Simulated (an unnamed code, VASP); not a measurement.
# In11S16 (P-4m2) in two plane-wave programs

Wanted: the spread between two codes on one cell, functional and k mesh. Of the first pair: The structure shown is the start of the unnamed-code relaxation below; VASP solves that cell, so the two are compared at the walk's first step.

Method: plane waves, with VASP 6.6.1 beside it; PBEsol, in the unnamed code.

## Step 1: The structure

The structure is tetragonal, space group P-4m2 (No. 115). Conventional cell: a = 7.708 Å, b = 7.708 Å, c = 10.918 Å, α = 90.00°, β = 90.00°, γ = 90.00°. In has 6 S at 2.53 to 2.69 Å nearest. In has 6 S at 2.57 to 2.71 Å nearest. Nearest to In lie 4 S at 2.48 Å. In has 4 S at 2.52 to 2.56 Å nearest. Nearest to S lie 4 In at 2.48 to 2.70 Å. Nearest to S lie 3 In at 2.53 to 2.57 Å. Farther neighbours and most contacts between anions are not listed.

## Step 2: unnamed code: relaxation, PBEsol

The unnamed code runs on its default PAW (the set named soft_2) files.

The two programs are compared at the cell with which this relaxation starts, whose forces are those of its first step.

Contents of input.yaml:

```yaml
crystal:
  lattice:
    - [7.7083793, 0.0, 0.0]
    - [0.0, 7.7083793, 0.0]
    - [0.0, 0.0, 10.9178119]
  atoms:
    - { symbol: In, position: [0.7470964, 0.5, 0.86606409] }
    - { symbol: In, position: [0.26819924, 0.0, 0.37758411] }
    - { symbol: In, position: [0.2529036, 0.5, 0.86606409] }
    - { symbol: In, position: [0.73180076, 0.0, 0.37758411] }
    - { symbol: In, position: [0.5, 0.2529036, 0.13393591] }
    - { symbol: In, position: [0.0, 0.73180076, 0.62241589] }
    - { symbol: In, position: [0.5, 0.7470964, 0.13393591] }
    - { symbol: In, position: [0.0, 0.26819924, 0.62241589] }
    - { symbol: In, position: [0.0, 0.0, 0.0] }
    - { symbol: In, position: [0.5, 0.0, 0.74445895] }
    - { symbol: In, position: [0.0, 0.5, 0.25554105] }
    - { symbol: S, position: [0.73646767, 0.0, 0.13008929] }
    - { symbol: S, position: [0.23905674, 0.5, 0.63423919] }
    - { symbol: S, position: [0.26353233, 0.0, 0.13008929] }
    - { symbol: S, position: [0.76094326, 0.5, 0.63423919] }
    - { symbol: S, position: [0.5, 0.76094326, 0.36576081] }
    - { symbol: S, position: [0.0, 0.26353233, 0.86991071] }
    - { symbol: S, position: [0.5, 0.23905674, 0.36576081] }
    - { symbol: S, position: [0.0, 0.73646767, 0.86991071] }
    - { symbol: S, position: [0.26306827, 0.5, 0.11227703] }
    - { symbol: S, position: [0.77376409, 0.0, 0.61825078] }
    - { symbol: S, position: [0.73693173, 0.5, 0.11227703] }
    - { symbol: S, position: [0.22623591, 0.0, 0.61825078] }
    - { symbol: S, position: [0.5, 0.73693173, 0.88772297] }
    - { symbol: S, position: [0.0, 0.22623591, 0.38174922] }
    - { symbol: S, position: [0.5, 0.26306827, 0.88772297] }
    - { symbol: S, position: [0.0, 0.77376409, 0.38174922] }
basis:
  ecutwfc: 420
  xc_grid: 2
hamiltonian:
  xc: pbesol
kpoints:
  mp_grid: { grid: [5, 5, 4] }
scf:
  occupations: { method: fermi_dirac, width: 0.05 }
  max_iter: 150
output:
  forces: true
  stress: true
relax:
  f_tol: 0.01
  max_steps: 60
  cell: {}
checkpoint:
  write: "../pbesol.run"
  compress: false
  write_wavefunctions: false
  write_every: 100000
```

The run is started by

```
$ dft run input.yaml --threads 4 --pin off --max-ram 6594MiB --backend cpu --events-out ev --progress --plain --runs-dir out
```

Numbers of over 12 decimals in the logs are rounded to 6 here.

The program printed:

```text
Engine: dft, x86_64-unknown-linux-gnu
Pseudopotentials: kind: paw
Pseudopotential: In, paw, valence charge 13, recommended cutoff 420 eV (normal), In.paw
Pseudopotential: S, paw, valence charge 6, recommended cutoff 420 eV (normal), S.paw
Functional definition: PBEsol
  exchange = pbesol_x
  correlation = pbesol_c
Crystal: 27 atoms, lattice volume = 648.727 Å³
Basis set: ecut = 420 eV, 12689 PW (Γ), exchange–correlation on 108×108×150 points (8 copies of the dense FFT grid, shifted against one another)
Bands: 147, of which v1, the nominal top of the filled ones, is band 120 counted from 1 (119 counted from 0)
Symmetry: 8 space group operations
Space group: P-4m2 (ITA 115), of the structure as read, at distance tolerance 8.7e-5 Å
k-points: 18 of 100 (time reversal used)
Non-local potential: In, projectors of the file, l = 0: 2, l = 1: 2, l = 2: 2, l = 3: 2
Non-local potential: S, projectors of the file, l = 0: 2, l = 1: 2, l = 2: 2
PAW form: soft (Blöchl's): semilocal exchange-correlation on the pseudo side does not see the compensation charge
PAW frozen core: In, regenerated for the run's functional, and the local potential with it (the file was generated under x = pbe(κ = 0.804, μ = 0.219515), c = pbe(β = 0.066725))
PAW frozen core: S, regenerated for the run's functional, and the local potential with it (the file was generated under x = pbe(κ = 0.804, μ = 0.219515), c = pbe(β = 0.066725))
PAW one-centre angular grid: In, 590 points (default); XC on 64 Gauss nodes
PAW one-centre angular grid: S, 110 points (default); XC on 64 Gauss nodes
Initial density: superposition of atomic densities (neutral atoms: chi_scale 0, normalization atom), corrected by the library's trained network
Initial wavefunctions: pseudopotential atomic-orbital guess
Functional: x = pbesol(κ = 0.804, μ = 0.123457), c = pbesol(β = 0.046)
SCF iter   1: F=—  HF=-74953.307199 eV  |F-HF|=—  |Δ(HF+E_count)|=         —  Δρ=5.75e-3  dr2=3.21e-1  ethr=1.77e-3  ⟨swp⟩=6.3  Hψ=10201  notcnv=0  defer=140
preconditioner: auto → LDOS  [metal: Δε(μ)=0.042 eV  Ē_g=13.169 eV  σ=0.050 eV  W_gap=0.20  n_scr=128 (ndim 8)  ℏωp=22.5 eV  f_vac=0.041  D(μ)=4.08/eV (n_scr^D=14)  β→1.0]
SCF iter   2: F=—  HF=-74953.257750 eV  |F-HF|=—  |Δ(HF+E_count)|=   4.94e-2  Δρ=3.65e-3  dr2=1.50e-1  ethr=1.34e-4  ⟨swp⟩=3.0  Hψ=5633  notcnv=0  defer=254
SCF iter   3: F=—  HF=-74953.211989 eV  |F-HF|=—  |Δ(HF+E_count)|=   4.58e-2  Δρ=7.52e-4  dr2=8.18e-3  ethr=6.27e-5  ⟨swp⟩=2.0  Hψ=3746  notcnv=0  defer=254
SCF iter   4: F=—  HF=-74953.210342 eV  |F-HF|=—  |Δ(HF+E_count)|=   1.65e-3  Δρ=3.11e-4  dr2=1.64e-3  ethr=3.42e-6  ⟨swp⟩=2.1  Hψ=4290  notcnv=0  defer=254
SCF iter   5: F=—  HF=-74953.209940 eV  |F-HF|=—  |Δ(HF+E_count)|=   4.02e-4  Δρ=9.57e-5  dr2=1.20e-4  ethr=6.84e-7  ⟨swp⟩=2.0  Hψ=4116  notcnv=0  defer=254
SCF iter   6: F=—  HF=-74953.209924 eV  |F-HF|=—  |Δ(HF+E_count)|=   1.62e-5  Δρ=3.25e-5  dr2=9.49e-6  ethr=5.01e-8  ⟨swp⟩=2.0  Hψ=3303  notcnv=0  defer=254
SCF iter   7: F=—  HF=-74953.210206 eV  |F-HF|=—  |Δ(HF+E_count)|=   2.82e-4  Δρ=1.04e-5  dr2=9.11e-7  ethr=3.97e-9  ⟨swp⟩=2.0  Hψ=4613  notcnv=0  defer=254
SCF iter   8: F=-74953.210206 eV  HF=-74953.210206 eV  |F-HF|=5.49e-8  |Δ(HF+E_count)|=   3.76e-8  Δρ=2.85e-6  dr2=9.49e-8  ethr=4.18e-11  ⟨swp⟩=3.0  Hψ=10976  notcnv=0
SCF 1 converged in 8 iterations: F = -74953.210206 eV  dr2 = 9.49e-8
  greatest PAW one-centre occupation: 0.986 electrons in one spin orbital (limit 2), on the In atom at site 7 (counted from 0), in its partial waves of l = 2
relax step   1: F+E_penalty+E_count = -74953.21020592 eV  Δ(F+E_penalty+E_count) = +0.000e0 eV  max|allowed force component| = 8.456e-2 eV/Å  Δτ_max = 0.0000 Å  P = -1.064 GPa  Ω = 648.727 Å³  (8 SCF iters, dr2 threshold 1.00e-7 eV, accepted)
[...]
relax step   3: F+E_penalty+E_count = -74953.25268857 eV  Δ(F+E_penalty+E_count) = -2.632e-2 eV  max|allowed force component| = 1.012e-2 eV/Å  Δτ_max = 0.0197 Å  P = -0.034 GPa  Ω = 637.636 Å³  energy of the carried Pulay correction = +2.100e-3 eV  (5 SCF iters, dr2 threshold 1.50e-6 eV, accepted)
[...]
relax step   4: F+E_penalty+E_count = -74953.25289370 eV  Δ(F+E_penalty+E_count) = -2.051e-4 eV  max|allowed force component| = 4.860e-3 eV/Å  Δτ_max = 0.0016 Å  P = -0.010 GPa  Ω = 637.257 Å³  energy of the carried Pulay correction = +2.172e-3 eV  (6 SCF iters, dr2 threshold 6.40e-9 eV, accepted)
[...]
relax step   5: F+E_penalty+E_count = -74953.25069841 eV  Δ(F+E_penalty+E_count) = +2.195e-3 eV  max|allowed force component| = 4.868e-3 eV/Å  Δτ_max = 0.0000 Å  P = -0.009 GPa  Ω = 637.257 Å³  stress off target by 1.43e-2 GPa  SCF on the basis re-selected at this cell (its energy is not comparable with the rows above)  (5 SCF iters)
basis re-selected at this cell: Δ(F+E_penalty+E_count) = +2.195e-3 eV, ΔP = +0.001 GPa vs the last step (what re-selecting the basis moved, of the pressure what is left beyond the Pulay correction that the steps carried, after the strain that the cell walked since its last selection, with what the two solves' SCF thresholds leave and, on support functions, any second-order correction that the steps lacked; it is no m [...]
SCF converged after 5 iterations
Free energy (F): -74953.250698 eV
Harris-Foulkes:  -74953.250698 eV  (|F-HF|=4.37e-11)
Internal energy: -74953.215416 eV  (E = F + TS)
E sigma→0 (E₀):  -74953.233057 eV
Entropy (-TS):   -0.035283 eV (-1.307 meV/atom)
Fermi energy:    7.886741 eV
--- Per-component energies (eV) ---
  E_band       = -645.250857
  E_kinetic    = 4384.165927
  E_local      = -17401.440937  (includes V_loc(G=0)·N_el)
  E_nonlocal   = 4530.648937
  E_hartree    = 6888.222657
  E_xc         = -3874.741257
  E_vxc        = -2483.379355  (∫ρ·V_xc dr)
  E_paw        = -54298.864215  (= ΣΔE_a)
  E_vpaw       = -3451.690405  (= ΣTr[D̂ρ^β])
  E_aug_tail   = 0.000304  (compensation charges beyond the density's cutoff)
  E_ewald      = -15184.792947
  E_core_change = 3.586116  (= ΣΔE_core)
  E_smearing   = -0.035283  (= −TS)
  E_closure    = 0.000000  (closes the sum)
  Σ components = -74953.250698   (vs F -74953.250698, Δ=0.00e0)
--- Forces (eV/Å), atoms counted from 1 ---
  atom   1  In     0.00082778    -0.00000000    -0.00377757
  atom   2  In     0.00179999    -0.00000000    -0.00130196
  atom   3  In    -0.00082778    -0.00000000    -0.00377757
  atom   4  In    -0.00179999    -0.00000000    -0.00130196
  atom   5  In    -0.00000000    -0.00082778     0.00377757
  atom   6  In     0.00000000    -0.00179999     0.00130196
  atom   7  In     0.00000000     0.00082778     0.00377757
  atom   8  In     0.00000000     0.00179999     0.00130196
  atom   9  In     0.00000000    -0.00000000     0.00000000
  atom  10  In     0.00000000    -0.00000000     0.00040571
  atom  11  In     0.00000000    -0.00000000    -0.00040571
  atom  12  S      0.00120776    -0.00000000    -0.00179360
  atom  13  S     -0.00041878    -0.00000000    -0.00051197
  atom  14  S     -0.00120776     0.00000000    -0.00179360
  atom  15  S      0.00041878    -0.00000000    -0.00051197
  atom  16  S      0.00000000     0.00041878     0.00051197
  atom  17  S     -0.00000000    -0.00120776     0.00179360
  atom  18  S      0.00000000    -0.00041878     0.00051197
  atom  19  S      0.00000000     0.00120776     0.00179360
  atom  20  S     -0.00339335     0.00000000     0.00432657
  atom  21  S     -0.00486812     0.00000000     0.00318244
  atom  22  S      0.00339335     0.00000000     0.00432657
  atom  23  S      0.00486812     0.00000000     0.00318244
  atom  24  S     -0.00000000     0.00339335    -0.00432657
  atom  25  S     -0.00000000     0.00486812    -0.00318244
  atom  26  S     -0.00000000    -0.00339335    -0.00432657
  atom  27  S     -0.00000000    -0.00486812    -0.00318244
  max |Σ_I F_I| component: 1.99e-17 eV/Å
--- Stress (GPa, compression-positive) ---
       -0.006901      -0.000000      -0.000000
       -0.000000      -0.006901       0.000000
       -0.000000       0.000000      -0.014290
  P = ⅓ Tr σ = -0.0094 GPa (-0.094 kbar)
--- Relaxed structure (4 steps of the walk, 4 accepted, 1 SCFs on fresh bases) ---
  F+E_penalty+E_count = -74953.25069841 eV   max|allowed force component| = 4.868e-3 eV/Å   (the final SCF, on the basis selected at the relaxed cell)
  cell:  # Å, volume = 637.2566 Å³
    - [7.664160, 0, 0]
    - [0, 7.664160, 0.0]
    - [0, 0.0, 10.848888]
  atoms:
    - { symbol: In, position: [0.747138, 0.5, 0.865481] }
    - { symbol: In, position: [0.268833, 0, 0.377716] }
    - { symbol: In, position: [0.252862, 0.5, 0.865481] }
    - { symbol: In, position: [0.731167, 0, 0.377716] }
    - { symbol: In, position: [0.5, 0.252862, 0.134519] }
    - { symbol: In, position: [0, 0.731167, 0.622284] }
    - { symbol: In, position: [0.5, 0.747138, 0.134519] }
    - { symbol: In, position: [0, 0.268833, 0.622284] }
    - { symbol: In, position: [0, 0, 0] }
    - { symbol: In, position: [0.5, 0, 0.744711] }
    - { symbol: In, position: [0, 0.5, 0.255289] }
    - { symbol: S, position: [0.735727, 0, 0.130803] }
    - { symbol: S, position: [0.240883, 0.5, 0.632874] }
    - { symbol: S, position: [0.264273, 0, 0.130803] }
    - { symbol: S, position: [0.759117, 0.5, 0.632874] }
    - { symbol: S, position: [0.5, 0.759117, 0.367126] }
    - { symbol: S, position: [0, 0.264273, 0.869197] }
    - { symbol: S, position: [0.5, 0.240883, 0.367126] }
    - { symbol: S, position: [0, 0.735727, 0.869197] }
    - { symbol: S, position: [0.263359, 0.5, 0.111713] }
    - { symbol: S, position: [0.774893, 0, 0.618417] }
    - { symbol: S, position: [0.736641, 0.5, 0.111713] }
    - { symbol: S, position: [0.225107, 0, 0.618417] }
    - { symbol: S, position: [0.5, 0.736641, 0.888287] }
    - { symbol: S, position: [0, 0.225107, 0.381583] }
    - { symbol: S, position: [0.5, 0.263359, 0.888287] }
    - { symbol: S, position: [0, 0.774893, 0.381583] }
```

Run time: 62 s. Hardware: 4 threads of AMD EPYC 9R45 (Zen 5), shared host; peak memory 2.7 GiB.

The column dr2 measures how far the density is from self-consistency, as an energy; F and HF (Harris–Foulkes) agree once it is small.

[end of part 1 of 3]

[Lines on the potential files, build, host, timing and source positions are cut from VASP's logs without a mark.]

[Logs are printed without paths, hosts, clocks, repeated set-up lines and the standing remarks that a program may print on its own settings, such as how far it seeks lower states.]

[Hosts, paths, dates, database ids (printed as entryN), source tags and the programs' standing remarks are cut or masked in the printed files.]

[VASP runs that did not converge can be left out without a line of their own.]
